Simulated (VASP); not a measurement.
# Si18CN23 (a cell with a defect) in VASP: notebook

One crystal, Si18CN23 (a cell with a defect), is run at these levels: PBE; tasks: electric field gradients.

All numbers are computed with VASP 6.6.1; they aren't measurements. Logs are shortened: lines on timing, memory, paths and dates and some standing lists are left out, and cuts for length are marked.

### 1 The crystal as given

The cell holds a defect, 42 atoms: a = 7.604 Å, b = 7.604 Å, c = 8.719 Å, α = 90.00°, β = 90.00°, γ = 120.00°.

### 2 Electric field gradients, PBE

Input file INCAR:

```
SYSTEM = Si18CN23
PREC = Accurate ; ENCUT = 520
EDIFF = 1E-8 ; ISMEAR = -1
SIGMA = 0.01 ; LREAL = Auto
LASPH = .True. ; NELM = 100
ALGO = Fast ; ISIF = 2
LWAVE = .False. ; LCHARG = .False.
GGA = PE ; LEFG = .True.
NELECT = 192.0 ; NBANDS = 122
```

Input file KPOINTS:

```
Automatic mesh
0
Gamma
  3 3 2
  0 0 0
```

Input file POSCAR:

```
Si18CN23
1.0
    7.6044000000      0.0000000000      0.0000000000
   -3.8022000000      6.5856035805      0.0000000000
    0.0000000000      0.0000000000      8.7189000000
Si N C
18 23 1
Direct
    0.7684770000      0.1745570000      0.0833333333
    0.7684770000      0.1745570000      0.4166666667
    0.7684770000      0.1745570000      0.7500000000
    0.5939200000      0.7684770000      0.2500000000
    0.5939200000      0.7684770000      0.5833333333
    0.5939200000      0.7684770000      0.9166666667
    0.8254430000      0.5939200000      0.0833333333
    0.8254430000      0.5939200000      0.4166666667
    0.8254430000      0.5939200000      0.7500000000
    0.2315230000      0.8254430000      0.2500000000
    0.2315230000      0.8254430000      0.5833333333
    0.2315230000      0.8254430000      0.9166666667
    0.4060800000      0.2315230000      0.0833333333
    0.4060800000      0.2315230000      0.4166666667
    0.4060800000      0.2315230000      0.7500000000
    0.1745570000      0.4060800000      0.2500000000
    0.1745570000      0.4060800000      0.5833333333
    0.1745570000      0.4060800000      0.9166666667
    0.0305000000      0.3302400000      0.0833333333
    0.0305000000      0.3302400000      0.4166666667
    0.0305000000      0.3302400000      0.7500000000
    0.7002600000      0.0305000000      0.2500000000
    0.7002600000      0.0305000000      0.5833333333
    0.7002600000      0.0305000000      0.9166666667
    0.6697600000      0.7002600000      0.0833333333
    0.6697600000      0.7002600000      0.4166666667
    0.6697600000      0.7002600000      0.7500000000
    0.9695000000      0.6697600000      0.2500000000
    0.9695000000      0.6697600000      0.5833333333
    0.9695000000      0.6697600000      0.9166666667
    0.2997400000      0.9695000000      0.0833333333
    0.2997400000      0.9695000000      0.4166666667
    0.2997400000      0.9695000000      0.7500000000
    0.3302400000      0.2997400000      0.2500000000
    0.3302400000      0.2997400000      0.5833333333
    0.3302400000      0.2997400000      0.9166666667
    0.6666666667      0.3333333333      0.4166666667
    0.6666666667      0.3333333333      0.7500000000
    0.3333333333      0.6666666667      0.2500000000
    0.3333333333      0.6666666667      0.5833333333
    0.3333333333      0.6666666667      0.9166666667
    0.6666666667      0.3333333333      0.0833333333
```

Potentials or basis: VASP PAW PBE potentials, release 64 (Si, N, C).

Started as:

```console
cat potpaw_PBE.64/Si/POTCAR potpaw_PBE.64/N/POTCAR potpaw_PBE.64/C/POTCAR > POTCAR
mpirun -np 1 vasp_std > vasp.out
```

OUTCAR:

```text
SYSTEM = Si18CN23
   PREC = Accurate
   ENCUT = 520
   EDIFF = 1E-8
   ISMEAR = -1
   LREAL = Auto
   LASPH = .True.
   NELM = 100
   ISIF = 2
   GGA = PE
   NELECT = 192.0

 ion  position               nearest neighbor table
   1  0.768  0.175  0.083-  42 1.73  24 1.74  22 1.74  19 1.74   3 2.91   2 2.91   7 3.00  13 3.00
                             6 3.05  18 3.05   4 3.05  16 3.05
   2  0.768  0.175  0.417-  37 1.73  23 1.74  22 1.74  20 1.74   3 2.91   1 2.91   8 3.00  14 3.00
                             5 3.05  17 3.05   4 3.05  16 3.05
   3  0.768  0.175  0.750-  38 1.73  24 1.74  23 1.74  21 1.74   1 2.91   2 2.91   9 3.00  15 3.00
                             5 3.05   6 3.05  17 3.05  18 3.05
   4  0.594  0.768  0.250-  39 1.73  26 1.74  25 1.74  22 1.74   5 2.91   6 2.91  16 3.00  10 3.00
                             1 3.05   2 3.05   7 3.05   8 3.05
   5  0.594  0.768  0.583-  40 1.73  26 1.74  27 1.74  23 1.74   4 2.91   6 2.91  17 3.00  11 3.00
                             2 3.05   8 3.05   3 3.05   9 3.05
   6  0.594  0.768  0.917-  41 1.73  25 1.74  27 1.74  24 1.74   4 2.91   5 2.91  18 3.00  12 3.00
                             1 3.05   7 3.05   3 3.05   9 3.05
   7  0.825  0.594  0.083-  42 1.73  30 1.74  28 1.74  25 1.74   9 2.91   8 2.91   1 3.00  13 3.00
                            12 3.05   6 3.05  10 3.05   4 3.05
   8  0.825  0.594  0.417-  37 1.73  29 1.74  28 1.74  26 1.74   9 2.91   7 2.91   2 3.00  14 3.00
                            11 3.05   5 3.05  10 3.05   4 3.05
   9  0.825  0.594  0.750-  38 1.73  30 1.74  29 1.74  27 1.74   7 2.91   8 2.91   3 3.00  15 3.00
[... 41 lines left out ...]
  41  0.333  0.667  0.917-  12 1.73  18 1.73   6 1.73
  42  0.667  0.333  0.083-   1 1.73   7 1.73  13 1.73

  LATTYP: Found a hexagonal cell.
 ALAT       =     7.6044000000
 C/A-ratio  =     1.1465598864

  Lattice vectors:

 A1 = (   7.6044000000,   0.0000000000,   0.0000000000)
 A2 = (  -3.8022000000,   6.5856035805,   0.0000000000)
 A3 = (   0.0000000000,   0.0000000000,   8.7189000000)

Analysis of symmetry for initial positions (statically):
=====================================================================
 Subroutine PRICEL returns:
 Original cell was already a primitive cell.

 Routine SETGRP: Setting up the symmetry group for a
 hexagonal supercell.

 Subroutine GETGRP returns: Found  6 space group operations
 (whereof  3 operations were pure point group operations)
 out of a pool of 24 trial point group operations.

The static configuration has the point symmetry C_3 .
 The point group associated with its full space group is C_3h.

Analysis of symmetry for dynamics (positions and initial velocities):
=====================================================================
 Subroutine PRICEL returns:
 Original cell was already a primitive cell.

 Routine SETGRP: Setting up the symmetry group for a
 hexagonal supercell.

 Subroutine GETGRP returns: Found  6 space group operations
 (whereof  3 operations were pure point group operations)
 out of a pool of 24 trial point group operations.

The dynamic configuration has the point symmetry C_3 .
 The point group associated with its full space group is C_3h.

 Subroutine INISYM returns: Found  6 space group operations
 (whereof  3 operations are pure point group operations),
 and found     1 'primitive' translations

----------------------------------------------------------------------------------------

                                     Primitive cell

  volume of cell :     436.6387

  direct lattice vectors                    reciprocal lattice vectors
     7.604400000  0.000000000  0.000000000     0.131502814  0.075923185  0.000000000
    -3.802200000  6.585603580  0.000000000     0.000000000  0.151846370  0.000000000
     0.000000000  0.000000000  8.718900000     0.000000000  0.000000000  0.114693367

  length of vectors
     7.604400000  7.604400000  8.718900000     0.151846370  0.151846370  0.114693367

  position of ions in fractional coordinates (direct lattice)
     0.768477000  0.174557000  0.083333333
     0.768477000  0.174557000  0.416666667
     0.768477000  0.174557000  0.750000000
[... 148 lines left out ...]
   NELECT =     192.0000    total number of electrons
   NUPDOWN=      -1.0000    fix difference up-down
   EMIN   =  10.00;   EMAX   =-10.00  energy-range for DOS
   EFERMI =   0.00;   METHOD = LEGACY
   ISMEAR =    -1;   SIGMA  =   0.01  broadening in eV -4-tet -1-fermi 0-gaus
   EFERMI_NEDOS =   21; number of points for ismear=-14 and -15
   IALGO  =     68    algorithm
   IMIX   =      4    mixing-type and parameters
     AMIX     =   0.40;   BMIX     =  1.00
     AMIX_MAG =   1.60;   BMIX_MAG =  1.00
  volume/ion in A,a.u.               =      10.40        70.16
  Fermi-wavevector in a.u.,A,eV,Ry     =   1.244900  2.352520 21.085986  1.549776
  Thomas-Fermi vector in A             =   2.379146
   LORBIT       =      0    0 simple, 1 ext, 2 COOP (PROOUT), +10 PAW based schemes
   GGA     = PE    functional components
   LHFCALC =     F    Hartree Fock is set to
   AEXX    =    0.0000 exact exchange contribution
   IVDW    =     0    specifies the selected vdW correction
   LEPSILON=     F    determine dielectric tensor
   LRPA    =     F    only Hartree local field effects (RPA)
 non-spin polarized calculation
 RMM-DIIS sequential band-by-band and
  energy-cutoff  :      520.00
  volume of cell :      436.64
 maximum number of plane-waves:     11835
 NGX is ok and might be reduce to    60
   NGX = 29   NGY = 29   NGZ = 33

 number of electron     191.9999997 magnetization

 Free energy of the ion-electron system (eV)
  ---------------------------------------------------
  ext. energy  EPLUGINS =         0.00000000
  ---------------------------------------------------
  free energy    TOTEN  =      -332.45694700 eV

  energy without entropy =     -332.45694700  energy(sigma->0) =     -332.45694700

 E-fermi :   8.7956     XC(G=0): -10.8451

 val. band max:        8.5367219623   @ k =   0.0000   0.0000   0.0000
 cond. band min:      11.0370034889   @ k =   0.0000   0.0000   0.0000
 fundamental gap:      2.5002815266
 Fermi energy:         8.7955902866

 k-point     1 :       0.0000    0.0000    0.0000
  band No.  band energies     occupation
      1     -11.5033      2.00000
      2     -10.2694      2.00000
      3     -10.1309      2.00000
      4     -10.0764      2.00000
      5     -10.0764      2.00000
      6      -9.3606      2.00000
[... 655 lines left out ...]
    107      12.9468      0.00000
    108      12.9634      0.00000
 [bands above 108 left out]

------------------------ aborting loop because EDIFF is reached ----------------------------------------

  FORCE on cell =-STRESS in cart. coord.  units (eV):
  Direction    XX          YY          ZZ          XY          YZ          ZX
  --------------------------------------------------------------------------------------
  -------------------------------------------------------------------------------------
  Total       33.3498047     33.3498047     27.9509917     -0.0000001     -0.0000000      0.0000000
  in kB      122.3718831    122.3718831    102.5617847     -0.0000004     -0.0000000      0.0000000
  external PRESSURE =     115.7685170 kB  Pullay stress =       0.0000000 kB

 VOLUME and BASIS-vectors are now :
 -----------------------------------------------------------------------------
  energy-cutoff  :      520.00
  volume of cell :      436.64
      direct lattice vectors                 reciprocal lattice vectors
     7.604400000  0.000000000  0.000000000     0.131502814  0.075923185  0.000000000
    -3.802200000  6.585603580  0.000000000     0.000000000  0.151846370  0.000000000
     0.000000000  0.000000000  8.718900000     0.000000000  0.000000000  0.114693367

 POSITION                                       TOTAL-FORCE (eV/Angst)
 -----------------------------------------------------------------------------------
      5.18011      1.14956      0.72657        -0.764702      0.661780     -0.000000
      5.18011      1.14956      3.63288        -0.287744      0.079715     -0.596820
      5.18011      1.14956      6.53918        -0.287744      0.079715      0.596820
      1.59450      5.06088      2.17972         0.145618      0.200877     -0.469190
      1.59450      5.06088      5.08602         0.127787     -0.014547     -0.000000
      1.59450      5.06088      7.99233         0.145618      0.200877      0.469190
[... 34 lines left out ...]
     -0.00000      4.39040      7.99233         0.000000     -0.000000     -0.161672
      3.80220      2.19520      0.72657         0.000000     -0.000000     -0.000000
 -----------------------------------------------------------------------------------
    total drift:                                0.000002     -0.000000     -0.000015

  FREE ENERGIE OF THE ION-ELECTRON SYSTEM (eV)
  ---------------------------------------------------
  free  energy   TOTEN  =      -332.4569470034 eV

  energy  without entropy=     -332.4569470034  energy(sigma->0) =     -332.45694700

 Electric field gradients (V/A^2)
---------------------------------------------------------------------
 ion       V_xx      V_yy      V_zz      V_xy      V_xz      V_yz
---------------------------------------------------------------------
   1     -19.979     5.082    14.897    40.374     0.000     0.000
   2       0.057     4.150    -4.207     8.108    -0.070    -3.168
   3       0.057     4.150    -4.207     8.108     0.070     3.168
   4      -0.937     4.343    -3.407    -5.707     2.468    -1.671
   5      -2.444     7.158    -4.715    -5.083    -0.000    -0.000
   6      -0.937     4.343    -3.407    -5.707    -2.468     1.671
[... 34 lines left out ...]
  41      22.654    22.655   -45.309     0.001     0.000     0.000
  42       4.282     4.282    -8.564    -0.000     0.000     0.000
---------------------------------------------------------------------

 Electric field gradients after diagonalization (V/A^2)
 (convention: |V_zz| > |V_xx| > |V_yy|)
----------------------------------------------------------------------
 ion       V_xx      V_yy      V_zz     asymmetry (V_yy - V_xx)/ V_zz
----------------------------------------------------------------------
   1      34.825    14.897   -49.722       0.401
   2      -7.486    -3.414    10.900       0.374
   3      -7.486    -3.414    10.900       0.374
   4      -5.493    -3.127     8.620       0.274
   5      -4.715    -4.634     9.349       0.009
   6      -5.493    -3.127     8.620       0.274
[... 34 lines left out ...]
  41      22.655    22.654   -45.309       0.000
  42       4.282     4.282    -8.564       0.000
----------------------------------------------------------------------

           NMR quadrupolar parameters

 Cq : quadrupolar parameter    Cq=e*Q*V_zz/h
 eta: asymmetry parameters     (V_yy - V_xx)/ V_zz
 Q  : nuclear electric quadrupole moment in mb (millibarn)
----------------------------------------------------------------------
 ion       Cq(MHz)       eta       Q (mb)
----------------------------------------------------------------------
   1      -0.120       0.401       1.000
   2       0.026       0.374       1.000
   3       0.026       0.374       1.000
   4       0.021       0.274       1.000
   5       0.023       0.009       1.000
   6       0.021       0.274       1.000
[... 34 lines left out ...]
  41      -0.110       0.000       1.000
  42      -0.021       0.000       1.000
----------------------------------------------------------------------
```

Wall time 25 min (1 thread of Intel Xeon Platinum 8259CL at 2.50GHz (Skylake/Cascade Lake), shared host); peak memory 0.66 GiB.

Results:

| Property | Result |
| --- | --- |
| Free energy | -332.4569 eV |
| Largest force | 1.230 eV/Å |
| Band gap on the k mesh | 2.50 eV, direct |

Forces on the atoms (eV/Å):
```
Si  -0.765  0.662  0.000
Si  -0.288  0.080 -0.597
Si  -0.288  0.080  0.597
Si   0.146  0.201 -0.469
Si   0.128 -0.015  0.000
Si   0.146  0.201  0.469
Si  -0.191 -0.993  0.000
Si   0.075 -0.289 -0.597
Si   0.075 -0.289  0.597
Si  -0.247  0.026 -0.469
Si  -0.051  0.118  0.000
Si  -0.247  0.026  0.469
Si   0.955  0.331  0.000
Si   0.213  0.209 -0.597
Si   0.213  0.209  0.597
Si   0.101 -0.227 -0.469
Si  -0.076 -0.103  0.000
Si   0.101 -0.227  0.469
N    1.085  0.143  0.000
N   -0.039  0.005  0.310
N   -0.039  0.005 -0.310
N    0.486 -0.859  0.733
N    0.078 -0.127  0.000
N    0.486 -0.859 -0.733
N   -0.666  0.869  0.000
N    0.015 -0.036  0.310
N    0.015 -0.036 -0.310
N    0.501  0.851  0.733
N    0.071  0.131  0.000
N    0.501  0.851 -0.733
N   -0.419 -1.011  0.000
N    0.024  0.031  0.310
N    0.024  0.031 -0.310
N   -0.987  0.008  0.733
N   -0.149 -0.004  0.000
N   -0.987  0.008 -0.733
N    0.000  0.000  0.633
N    0.000  0.000 -0.633
N    0.000  0.000  0.162
N    0.000  0.000  0.000
N    0.000  0.000 -0.162
C    0.000  0.000  0.000
```

Electric field gradients, principal values (V/Å²):
| atom | Vxx | Vyy | Vzz |
| --- | --- | --- | --- |
| 1 Si | 14.897 | 34.825 | -49.722 |
| 2 Si | -3.414 | -7.486 | 10.900 |
| 3 Si | -3.414 | -7.486 | 10.900 |
| 4 Si | -3.127 | -5.493 | 8.620 |
| 5 Si | -4.634 | -4.715 | 9.349 |
| 6 Si | -3.127 | -5.493 | 8.620 |
| 7 Si | 14.897 | 34.825 | -49.722 |
| 8 Si | -3.414 | -7.486 | 10.900 |
| 9 Si | -3.414 | -7.486 | 10.900 |
| 10 Si | -3.127 | -5.493 | 8.619 |
| 11 Si | -4.634 | -4.715 | 9.349 |
| 12 Si | -3.127 | -5.493 | 8.619 |
| 13 Si | 14.897 | 34.825 | -49.722 |
| 14 Si | -3.414 | -7.486 | 10.900 |
| 15 Si | -3.414 | -7.486 | 10.900 |
| 16 Si | -3.127 | -5.493 | 8.620 |
| 17 Si | -4.634 | -4.715 | 9.349 |
| 18 Si | -3.127 | -5.493 | 8.620 |
| 19 N | 16.945 | 29.890 | -46.835 |
| 20 N | 21.123 | 25.255 | -46.378 |
| 21 N | 21.122 | 25.257 | -46.379 |
| 22 N | 17.302 | 27.316 | -44.618 |
| 23 N | 21.724 | 24.020 | -45.745 |
| 24 N | 17.302 | 27.316 | -44.618 |
| 25 N | 16.945 | 29.889 | -46.834 |
| 26 N | 21.123 | 25.255 | -46.378 |
| 27 N | 21.122 | 25.256 | -46.379 |
| 28 N | 17.302 | 27.317 | -44.618 |
| 29 N | 21.724 | 24.021 | -45.745 |
| 30 N | 17.302 | 27.316 | -44.618 |
| 31 N | 16.945 | 29.889 | -46.834 |
| 32 N | 21.123 | 25.255 | -46.378 |
| 33 N | 21.122 | 25.256 | -46.379 |
| 34 N | 17.302 | 27.316 | -44.618 |
| 35 N | 21.724 | 24.020 | -45.745 |
| 36 N | 17.302 | 27.316 | -44.617 |
| 37 N | 26.102 | 26.104 | -52.206 |
| 38 N | 26.102 | 26.103 | -52.204 |
| 39 N | 22.653 | 22.654 | -45.307 |
| 40 N | 23.388 | 23.389 | -46.777 |
| 41 N | 22.654 | 22.655 | -45.309 |
| 42 C | 4.282 | 4.282 | -8.564 |

Caveat: the cell carries a net charge on a neutralising background, which shifts energy and pressure; the cell is charged against a uniform background, so pressure and absolute levels hang on convention.

(Part 1 of 5 ends here.)
